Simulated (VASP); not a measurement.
**WSe2: structure and properties in VASP**

Aim: relax WSe2 with rev-vdW-DF2, compute its properties on that cell and hold them against experiment. The steps: full relaxation (rev-vdW-DF2), second relaxation, single point with fields (rev-vdW-DF2), bands along the symmetry lines (rev-vdW-DF2), density of states (rev-vdW-DF2), vibrations at Γ (rev-vdW-DF2), volume scan with rev-vdW-DF2, fit for rev-vdW-DF2, optical spectrum (rev-vdW-DF2), band structure (rev-vdW-DF2 + SOC), band structure (HSE06) and band structure (TB-mBJ). The start is a cell from a database of measured crystal structures.

Program: VASP 6.6.1. Level of theory: rev-vdW-DF2; plane waves and PAW (W, Se), in the first sound run; inputs show where later runs differ. Results are calculated unless marked as measured.

The experiments to compare with:

“Pressure coefficients for direct optical transitions in MoS2, MoSe2, WS2, and WSe2 crystals and semiconductor to metal transitions” (2016, pmc:4877596) quotes from earlier work for WSe2, 2H (literature value): lattice constant c (c, literature experiment) 12.96 Å [literature value].

“Time-resolved XUV ARPES with tunable 24–33 eV laser pulses at 30 meV resolution” (2019, pmc:6684652) reports for WSe2, 2H, by time-resolved ARPES, 1.59 eV pump and 30 eV probe (bulk layered crystal, photoexcited electrons in Q valleys): band gap (indirect gap, valence band maximum at Gamma to conduction band …) 1.3 eV [energy of photoexcited electrons at Q above the valence band top in a pumped sample …].

“Unveiling the complex phonon nature and phonon cascades in 1L to 5L WSe2 using multiwavelength excitation Raman scattering” (2024, pmc:11325308) reports for WSe2, 2H, by Raman spectroscopy, 488 nm (bulk WSe2, 300 K): Raman mode (E2g interlayer shear mode) 24 cm⁻¹ [weak low-frequency line; resolution about 2 cm-1; scale calibrated on Si line at 520 cm-1]; Raman mode (E1g at Gamma) 176 cm⁻¹ [E1g is forbidden in backscattering geometry; resolution about 2 cm-1; scale calibrated on …]; Raman mode (overlapped E2g and A1g at Gamma) 250 cm⁻¹ [unresolved overlap of E2g and A1g; resolution about 2 cm-1; scale calibrated on Si line …].

Report form: the programs' logs are mostly left out.

The database entry behind the starting cell differs from later determinations by our own check (a about 0.2 % long), so it need not match the best structure at ambient conditions.

**1. The structure**

Before any relaxation, the start is as follows. It takes space group P6_3/mmc (No. 194, hexagonal). The conventional cell has a = 3.290 Å, b = 3.290 Å, c = 12.970 Å, α = 90.00°, β = 90.00°, γ = 120.00°. W has 6 Se at 2.53 Å nearest. Nearest to Se lie 3 W at 2.53 Å. Farther neighbours and most contacts between anions are not listed.

As a file:

```xyz
6
Lattice="3.2900 0.0000 0.0000 -1.6450 2.8492 0.0000 0.0000 0.0000 12.9700" Properties=species:S:1:pos:R:3 pbc="T T T"
W     0.0000    1.8995    3.2425
W     1.6450    0.9497    9.7275
Se    0.0000    1.8995    8.0544
Se    1.6450    0.9497    1.5694
Se    0.0000    1.8995   11.4006
Se    1.6450    0.9497    4.9156
```

**2. Full relaxation (rev-vdW-DF2)**

The start need not lie at this functional's minimum. ISIF = 3 frees volume, shape and positions, and EDIFFG sets the threshold on forces and stress at which the search stops. rev-vdW-DF2 revises the exchange of vdW-DF2 for solids. LUSE_VDW switches on a nonlocal correlation term for dispersion.

INCAR

```
SYSTEM = WSe2
PREC = Accurate
ENCUT = 400
EDIFF = 1E-06
NELM = 100
ISMEAR = 0
SIGMA = 0.05
LREAL = .FALSE.
ALGO = Normal
GGA = MK
AGGAC = 0
LUSE_VDW = .TRUE.
PARAM1 = 0.1234
PARAM2 = 0.711357
ZAB_VDW = -1.8867
LASPH = .TRUE.
NBANDS = 24
LORBIT = 11
LWAVE = .FALSE.
LCHARG = .FALSE.
KPAR = 4
IBRION = 2
NSW = 60
ISIF = 3
EDIFFG = -0.01
```

POSCAR

```
WSe2
1.0
    3.2900000000      0.0000000000      0.0000000000
   -1.6450000000      2.8492235785      0.0000000000
    0.0000000000      0.0000000000     12.9700000000
W Se
2 4
Direct
    0.3333333333      0.6666666667      0.2500000000
    0.6666666667      0.3333333333      0.7500000000
    0.3333333333      0.6666666667      0.6210000000
    0.6666666667      0.3333333333      0.1210000000
    0.3333333333      0.6666666667      0.8790000000
    0.6666666667      0.3333333333      0.3790000000
```

KPOINTS

```
Automatic mesh
0
Gamma
8 8 2
0 0 0
```

PAW data sets: W and Se (PBE family, release 64).

Command:

```console
> mpirun -np 4 vasp_std
```

Run time: 5.4 min. Hardware: 4 MPI ranks of AMD EPYC 9R14 (Zen 4), shared host; peak memory 2 GiB.

The gap is read on the k-mesh alone, so it is an upper bound where the band edges lie off the mesh. The PAW data sets were made with PBE, which is usual practice but a small mismatch for other functionals. The data set W keeps the semicore shell frozen, which is cheaper and a little less accurate. The run keeps the 24 symmetry operations of its start, so it cannot find a distortion of lower symmetry.

The steps of the relaxation:

```
step  energy less that of the first step (eV)  largest force (eV/Å)  pressure (GPa)  volume (Å³)
   1                                   0.0000                0.2626            1.88       121.58
   2                                   0.0393                0.5697           -3.91       125.80
   3                                  -0.0100                0.0092           -0.03       122.87
   4                                  -0.0100                0.0038            0.01       122.84
   5                                  -0.0101                0.0083            0.03       122.83
   6                                  -0.0101                0.0117            0.05       122.81
   7                                  -0.0101                0.0172           -0.01       122.91
   8                                  -0.0101                0.0242           -0.08       123.04
   9                                  -0.0101                0.0219           -0.07       123.05
  10                                  -0.0102                0.0149           -0.06       123.09
  11                                  -0.0102                0.0008           -0.02       123.18
```

```
conventional cell, symmetrised  before   after  change
                         a (Å)   3.290   3.298  +0.2 %
                         b (Å)   3.290   3.298  +0.2 %
                         c (Å)  12.970  13.077  +0.8 %
              volume (Å³/atom)   20.26   20.53  +1.3 %
```

The relaxed structure:

```cif
data_structure
_symmetry_space_group_name_H-M 'P 1'
_symmetry_Int_Tables_number 1
_cell_length_a 3.2980
_cell_length_b 3.2980
_cell_length_c 13.0766
_cell_angle_alpha 90.000
_cell_angle_beta 90.000
_cell_angle_gamma 120.000
_cell_volume 123.18
loop_
_atom_site_label
_atom_site_type_symbol
_atom_site_fract_x
_atom_site_fract_y
_atom_site_fract_z
_atom_site_occupancy
W1 W 0.33333 0.66667 0.25000 1
W2 W 0.66667 0.33333 0.75000 1
Se3 Se 0.33333 0.66667 0.62108 1
Se4 Se 0.66667 0.33333 0.12108 1
Se5 Se 0.33333 0.66667 0.87892 1
Se6 Se 0.66667 0.33333 0.37892 1
```

This step gave:

```yaml
electrons: 36
bands: 24
irreducible_k_points: 20
symmetry_operations: 24
free_energy_toten: -34.05 eV
fermi_energy: 5.250 eV
pressure: -0.01708 GPa
metallic: no
valence_top_at_k: 0, 0, 0
conduction_bottom_at_k: 0.25, 0.125, 0
least_direct_gap_at_k: 0.375, 0.25, 0
scf_cycles_over_all_ionic_steps: 66
gap_on_the_k_mesh: 1.072 eV
least_direct_gap_on_the_k_mesh: 1.854 eV
```

It ends with a largest force of 0.001 eV/Å and a pressure of -0.02 GPa. The volume lies +1.3 % from that of the database's start.

**3. Second relaxation**

A relaxation keeps the plane waves of the cell it began with, so it is repeated from the new cell, on a basis made for it.

INCAR is that of step 2.

POSCAR

```
WSe2
1.0
    3.2980472112      0.0000000000      0.0000000000
   -1.6490236056      2.8561926678      0.0000000000
    0.0000000000      0.0000000000     13.0765914248
W Se
2 4
Direct
    0.3333333333      0.6666666667      0.2500000000
    0.6666666667      0.3333333333      0.7500000000
    0.3333333333      0.6666666667      0.6210803534
    0.6666666667      0.3333333333      0.1210803534
    0.3333333333      0.6666666667      0.8789196466
    0.6666666667      0.3333333333      0.3789196466
```

KPOINTS is that of step 2.

Command:

```console
> mpirun -np 4 vasp_std
```

It took 49 s on 4 MPI ranks; peak memory 2 GiB; 3.2 min of CPU time.

Little changed from the start: no atom moved by 0.005 Å and no cell edge by 0.1 %.

This step gave:

- Fermi energy: 5.228 eV
- pressure: -0.009708 GPa
- SCF cycles over all ionic steps: 14

It ends with a largest force of 0.001 eV/Å and a pressure of -0.01 GPa. The volume moved by under 0.01 %: the run met its threshold at the first step.

**4. Single point with fields (rev-vdW-DF2)**

A single point on the relaxed cell gives a clean self-consistent state, with density, ELF and potential written out.

INCAR: that of step 3 with these lines changed.

```diff
@@ -19,7 +19,5 @@
 LWAVE = .FALSE.
-LCHARG = .FALSE.
-KPAR = 4
-IBRION = 2
-NSW = 60
-ISIF = 3
-EDIFFG = -0.01
+LCHARG = .TRUE.
+ISIF = 2
+LELF = .TRUE.
+LVHAR = .TRUE.
```

POSCAR is that of step 3.

KPOINTS is that of step 3.

Command:

```console
> mpirun -np 4 vasp_std
```

It took 22 s on 4 MPI ranks; peak memory 0.98 GiB; 84 s of CPU time.

Numbers from this step:

```
SCF cycles : 14
```

Valence electrons inside each PAW sphere by angular momentum. Sphere charges, by row:

```
atom  s (e)  p (e)  d (e)  tot (e)
  W1  0.527  0.602  4.195    5.324
  W2  0.527  0.602  4.195    5.324
 Se3   1.48  2.342  0.068     3.89
 Se4   1.48  2.342  0.068     3.89
 Se5   1.48  2.342  0.068     3.89
 Se6   1.48  2.342  0.068     3.89
```

Valence density in the ac plane at fractional y = 0.333, with atoms of W and Se within 0.2 Å of it. It is the smooth field of the valence electrons, not physical close to the nuclei.

Values in e/Å³, 24 rows by 14 columns, each cell a mean:
```
0.07 0.09 0.09 0.09 0.08 0.07 0.05 0.05 0.04 0.04 0.04 0.04 0.05 0.06
0.21 0.26 0.29 0.28 0.24 0.18 0.13 0.09 0.06 0.05 0.06 0.07 0.10 0.14
0.38 0.46 0.50 0.49 0.42 0.33 0.24 0.18 0.14 0.12 0.13 0.15 0.20 0.27
0.40 0.45 0.47 0.46 0.43 0.37 0.32 0.29 0.27 0.26 0.26 0.27 0.30 0.34
0.32 0.31 0.30 0.30 0.32 0.35 0.40 0.47 0.53 0.57 0.56 0.50 0.44 0.37
0.31 0.25 0.23 0.23 0.27 0.38 0.52 0.62 0.70 0.79 0.75 0.66 0.58 0.45
0.31 0.26 0.24 0.25 0.28 0.36 0.48 0.58 0.65 0.71 0.69 0.61 0.53 0.42
0.35 0.36 0.36 0.36 0.35 0.35 0.37 0.40 0.44 0.47 0.45 0.42 0.38 0.36
0.41 0.48 0.51 0.50 0.45 0.37 0.30 0.24 0.21 0.20 0.20 0.22 0.26 0.33
0.32 0.40 0.44 0.43 0.37 0.28 0.20 0.14 0.11 0.09 0.10 0.12 0.16 0.23
0.15 0.18 0.20 0.20 0.17 0.13 0.09 0.06 0.05 0.04 0.04 0.05 0.07 0.10
0.05 0.06 0.06 0.06 0.06 0.05 0.05 0.05 0.05 0.06 0.06 0.05 0.05 0.05
0.07 0.05 0.04 0.04 0.06 0.09 0.14 0.21 0.27 0.30 0.29 0.24 0.17 0.11
0.19 0.11 0.08 0.08 0.14 0.27 0.47 0.67 0.77 0.80 0.79 0.73 0.57 0.37
0.34 0.20 0.14 0.16 0.26 0.49 0.73 0.76 0.46 0.12 0.26 0.64 0.79 0.62
0.37 0.25 0.20 0.21 0.30 0.50 0.72 0.80 0.66 0.46 0.54 0.74 0.79 0.61
0.32 0.27 0.25 0.26 0.30 0.36 0.44 0.51 0.56 0.58 0.57 0.54 0.47 0.40
0.32 0.36 0.38 0.37 0.34 0.30 0.27 0.26 0.25 0.24 0.24 0.25 0.26 0.28
0.32 0.33 0.33 0.33 0.32 0.31 0.31 0.31 0.31 0.31 0.31 0.31 0.31 0.31
0.34 0.26 0.23 0.24 0.30 0.41 0.55 0.66 0.71 0.71 0.71 0.69 0.61 0.48
0.38 0.24 0.18 0.20 0.30 0.52 0.75 0.77 0.47 0.13 0.27 0.64 0.80 0.65
0.29 0.16 0.12 0.13 0.22 0.42 0.67 0.79 0.66 0.45 0.54 0.74 0.76 0.55
0.13 0.08 0.06 0.06 0.10 0.19 0.33 0.49 0.62 0.68 0.66 0.56 0.41 0.25
0.05 0.04 0.04 0.04 0.05 0.06 0.09 0.12 0.15 0.16 0.16 0.13 0.10 0.07
```
Columns run along a (3.3 Å), rows up along c (13.1 Å). Atoms in or near the plane, at fractional coordinates: W at (0.67, 0.75), Se at (0.67, 0.12), Se at (0.67, 0.38).

ELF in the ac plane at fractional y = 0.333, with atoms of W and Se within 0.2 Å of it. It is the smooth field of the valence electrons, not physical close to the nuclei.

Ten even steps from '_' (0.00) to '@' (0.92), each cell a mean:
```
::--====----....________________..
**##%%%%####++==::..________..::==
##%%%%%%%%####**==::::....::--==**
##############++==--::::::::--++**
==++++++++====--::............::--
::----==--::::..______________..::
::--======--::::..____________..::
++**********++==--::::::::::::--==
####%%%%######**==--::::::::--++**
##%%%%%%%%##**++--::........::==**
++**######**==--..____________..--
....::::....______..........______
::________..::==**%%%%@@@@%%##**==
**--..__..==##%%@@@@@@@@@@@@@@@@%%
##==::..--**%%@@@@%%##****##%%@@%%
##==::::--++##%%%%%%##****##%%%%%%
==::....::--==****##********##**++
::::::::::::::::::::::::::::::::::
::::....::::----================--
++--::..::==**##%%%%########%%%%##
##++::::--**%%%%%%%%**++++##%%%%%%
##==....::++%%@@@@@@%%%%%%%%@@@@%%
++::____..--**%%@@@@@@@@@@@@@@@@##
..__________..::==++********==--::
```
Columns run along a (3.3 Å), rows up along c (13.1 Å). Atoms in or near the plane, at fractional coordinates: W at (0.67, 0.75), Se at (0.67, 0.12), Se at (0.67, 0.38).

Electrostatic potential energy in the ac plane at fractional y = 0.333, with atoms of W and Se within 0.2 Å of it. With pseudopotentials it is smooth inside the atoms' cores, unlike the true potential.

Ten even steps from '0' (-47 eV) to '9' (4 eV), each cell a mean:
```
99999999999999999
99888999999999999
88777889999999999
88888888888888888
88999887655555667
78999876433223456
78999876543333456
88888888776666778
88777888999999998
88777889999999999
99999999999999999
99999999999999999
99999999999999999
99999998642222478
89999985001431026
89999886300100147
88888888876667888
77666778899999988
77777788888888888
88888888753334678
89999885101320026
89999986200210037
99999999865556789
99999999999999999
```
Columns run along a (3.3 Å; values clipped at the 3rd and 97th percentile), rows up along c (13.1 Å). Atoms in or near the plane, at fractional coordinates: W at (0.67, 0.75), Se at (0.67, 0.12), Se at (0.67, 0.38).

In this run the pressure is -0.01 GPa, small enough to go on.

**5. Bands along the symmetry lines (rev-vdW-DF2)**

The mesh alone shows little of the dispersion and can miss band extrema, so KPOINTS_OPT adds a path through the symmetry points after the self-consistent cycle.

INCAR: that of step 4 with these lines changed.

```diff
@@ -16,8 +16,6 @@
 LASPH = .TRUE.
-NBANDS = 24
+NBANDS = 34
 LORBIT = 11
 LWAVE = .FALSE.
-LCHARG = .TRUE.
-ISIF = 2
-LELF = .TRUE.
-LVHAR = .TRUE.
+LCHARG = .FALSE.
+KPAR = 4
```

POSCAR is that of step 4.

KPOINTS is that of step 4.

KPOINTS_OPT

```
Line mode
16
Line-mode
Reciprocal
  0.00000000   0.00000000   0.00000000 GAMMA
  0.50000000   0.00000000   0.00000000 M

  0.50000000   0.00000000   0.00000000 M
  0.33333333   0.33333333   0.00000000 K

  0.33333333   0.33333333   0.00000000 K
  0.00000000   0.00000000   0.00000000 GAMMA

  0.00000000   0.00000000   0.00000000 GAMMA
  0.00000000   0.00000000   0.50000000 A

  0.00000000   0.00000000   0.50000000 A
  0.50000000   0.00000000   0.50000000 L

  0.50000000   0.00000000   0.50000000 L
  0.33333333   0.33333333   0.50000000 H

  0.33333333   0.33333333   0.50000000 H
  0.00000000   0.00000000   0.50000000 A

  0.50000000   0.00000000   0.50000000 L
  0.50000000   0.00000000   0.00000000 M

  0.33333333   0.33333333   0.00000000 K
  0.33333333   0.33333333   0.50000000 H
```

Command:

```console
> mpirun -np 4 vasp_std
```

The job ended after 1.7 min (4 MPI ranks; peak memory 2 GiB).

Spin-orbit coupling is off here; with elements this heavy it splits and shifts levels by tenths of an eV or more.

Numbers from this step:

| Quantity | Value |
| --- | --- |
| bands | 34 |
| Fermi energy | 5.299 eV |
| pressure | -0.01176 GPa |
| least gap on mesh and path | 0.9396 eV |
| least direct gap on mesh and path | 1.519 eV |
| conduction bottom at k | 0.1778, 0.1778, 0 |
| least direct gap at k | 0.3333, 0.3333, 0 |

The electronic bands at the labelled points (eV, zero at the valence-band top; v1 is the highest filled band, c1 the lowest empty one):

```
          point     v4     v3     v2     v1    c1    c2    c3    c4
              Γ  -1.41  -1.08  -1.04   0.00  2.66  2.66  2.71  2.71
0.47 of the way  -1.84  -1.37  -1.21  -1.08  1.32  2.03  2.22  2.22
              M  -1.35  -1.26  -1.21  -1.02  2.10  2.13  2.26  2.61
0.47 of the way  -2.58  -2.20  -0.82  -0.55  1.86  1.99  2.54  2.60
              K  -2.49  -2.49  -0.41  -0.17  1.35  1.35  1.87  3.03
0.47 of the way  -1.66  -1.54  -1.06  -1.02  0.94  1.85  2.05  2.07
              Γ  -1.41  -1.08  -1.04   0.00  2.66  2.66  2.71  2.71
0.47 of the way  -1.42  -1.42  -0.56  -0.04  2.66  2.66  2.68  2.68
              A  -1.44  -1.44  -0.21  -0.21  2.66  2.66  2.66  2.66
0.47 of the way  -1.87  -1.87  -1.09  -1.09  1.70  1.70  2.14  2.14
              L  -1.26  -1.26  -1.14  -1.14  2.11  2.11  2.46  2.46
0.47 of the way  -2.46  -2.46  -0.67  -0.67  1.93  1.93  2.58  2.58
              H  -2.66  -2.66  -0.31  -0.31  1.35  1.35  2.39  2.39
0.53 of the way  -1.54  -1.54  -1.06  -1.06  1.39  1.39  2.10  2.10
              A  -1.44  -1.44  -0.21  -0.21  2.66  2.66  2.66  2.66
      jump to L  -1.26  -1.26  -1.14  -1.14  2.11  2.11  2.46  2.46
0.47 of the way  -1.32  -1.23  -1.22  -1.06  2.10  2.13  2.34  2.56
              M  -1.35  -1.26  -1.21  -1.02  2.10  2.13  2.26  2.61
      jump to K  -2.49  -2.49  -0.41  -0.17  1.35  1.35  1.87  3.03
0.47 of the way  -2.56  -2.56  -0.38  -0.21  1.35  1.35  2.00  2.85
              H  -2.66  -2.66  -0.31  -0.31  1.35  1.35  2.39  2.39
```

Of the projections kept (W, Se), the largest for each band there; the rest of the weight can lie on other orbitals:

```
point       v4       v3       v2       v1       c1       c2       c3       c4
    Γ   W 0.64   W 0.86  Se 0.89   W 0.76  Se 0.54  Se 0.54  Se 0.57  Se 0.57
    M   W 0.71  Se 0.82   W 0.77  Se 0.80   W 0.97   W 0.96   W 0.89   W 0.92
    K  Se 0.61  Se 0.61   W 0.85   W 0.82   W 0.95   W 0.95   W 0.75   W 0.80
    Γ   W 0.64   W 0.86  Se 0.89   W 0.76  Se 0.54  Se 0.54  Se 0.57  Se 0.57
    A   W 0.63   W 0.63   W 0.70   W 0.70  Se 0.56  Se 0.56  Se 0.56  Se 0.56
    L   W 0.74   W 0.74  Se 0.81  Se 0.81   W 0.97   W 0.97   W 0.91   W 0.91
```

The path lowers the gap by 0.13 eV against the mesh alone, so a band edge lies off the mesh.

**6. Density of states (rev-vdW-DF2)**

A density of states needs more k-points than a total energy; ISMEAR = -5 takes tetrahedra, and LORBIT projects the states on the PAW spheres. The mesh is finer than in the run before.

INCAR: that of step 5 with these lines changed.

```diff
@@ -5,3 +5,3 @@
 NELM = 100
-ISMEAR = 0
+ISMEAR = -5
 SIGMA = 0.05
@@ -21 +21,2 @@
 KPAR = 4
+NEDOS = 2001
```

POSCAR is that of step 5.

KPOINTS

```
Automatic mesh
0
Gamma
11 11 3
0 0 0
```

Command:

```console
> mpirun -np 4 vasp_std
```

Wall time 83 s (4 MPI ranks); peak memory 2.1 GiB.

This step gave:

| Property | Result |
| --- | --- |
| irreducible k-points | 32 |
| Fermi energy | 5.031 eV |
| pressure | -0.01493 GPa |
| conduction bottom at k | 0.1818, 0.1818, 0 |
| least direct gap at k | 0.3636, 0.2727, 0 |
| gap on the k-mesh | 0.9391 eV |
| least direct gap on the k-mesh | 1.718 eV |

The density of states has structure finer than the step of the table below, so its rows give means over 0.5 eV, whole bins alone (the curve runs from -12.0 to 2.83 eV). Peaks (eV: height): total -2.06: 9.89, -1.06: 8.73, 2.05: 10.0, 2.41: 10.2; W d -3.26: 2.34, -2.06: 3.07, -1.06: 4.63, 2.05: 6.65; Se p -5.39: 2.61, -4.25: 2.51, -2.06: 3.66, -1.70: 2.55; W p -4.54: 0.279, -4.25: 0.334, -2.06: 0.465, -1.70: 0.415; Se s -4.54: 0.238, -4.25: 0.289, -2.55: 0.132, 2.19: 0.126.

States under -12.0 eV and over 2.8 eV are left out. Table of density of states by energy, zero at the valence-band top; means over each step; values in states/eV/cell:

```
energy (eV)   total      W d    Se p      W p     Se s     Se d      W s
       -7.5       0        0       0        0        0        0        0
       -7.0  0.0499  0.00556  0.0132   2.5e-4  0.00182   2.3e-4  0.00865
       -6.5    1.34    0.148   0.409   0.0247   0.0271  0.00699    0.198
       -6.0    3.68    0.536    1.15   0.0842   0.0717   0.0265    0.455
       -5.5    5.01     1.03    1.65    0.138   0.0862   0.0344    0.275
       -5.0    3.27    0.595    1.12    0.113   0.0923   0.0193    0.169
       -4.5    4.74     1.03    1.56    0.202    0.167   0.0420    0.216
       -4.0    4.32     1.09    1.46    0.175    0.124   0.0419    0.114
       -3.5    4.95     1.45    1.78    0.169   0.0547   0.0521   0.0437
       -3.0    4.42     1.52    1.53    0.135   0.0392   0.0552   0.0325
       -2.5    5.71     1.71    2.13    0.206   0.0860   0.0534   0.0279
       -2.0    6.59     1.83    2.51    0.344   0.0699   0.0717   0.0361
       -1.5    3.95     1.13    1.47    0.226   0.0339   0.0482   0.0155
       -1.0    5.65     2.79    1.34    0.162   0.0407   0.0616   0.0373
       -0.5    2.08     1.17   0.392   0.0376   0.0171   0.0190   0.0261
        0.0   0.116   0.0697  0.0198   5.1e-4  0.00327  0.00136  0.00342
        0.5       0        0       0        0        0        0        0
        1.0   0.359    0.190  0.0473  0.00255  0.00911  0.00967   8.9e-4
        1.5    3.13     1.91   0.364   0.0270   0.0556   0.0628   0.0480
        2.0    7.43     4.72    1.05   0.0666   0.0907    0.144   0.0773
        2.5    8.06     4.65    1.45   0.0903   0.0984    0.193   0.0950
```

The gap on this mesh is 0.94 eV. In the top eV of the valence band the largest shares in the PAW spheres are W d 52 % and Se p 21 %; in the lowest eV of the conduction band, W d 61 % and Se p 12 %. The rest lies in smaller channels or between the spheres.

[end of part 1 of 3]

[Lines on the potential files, build, host, timing and source positions are cut from VASP's logs without a mark.]

[Logs are printed without paths, hosts, clocks, repeated set-up lines and the standing remarks that a program may print on its own settings, such as how far it seeks lower states.]

[Hosts, paths, dates, database ids (printed as entryN), source tags and the programs' standing remarks are cut or masked in the printed files.]

[A measured line is paired with the nearest computed mode of its activity, which favours agreement.]

[In band tables of VASP the shares of atoms and orbitals are scaled to a sum of 1 inside the atoms' spheres.]
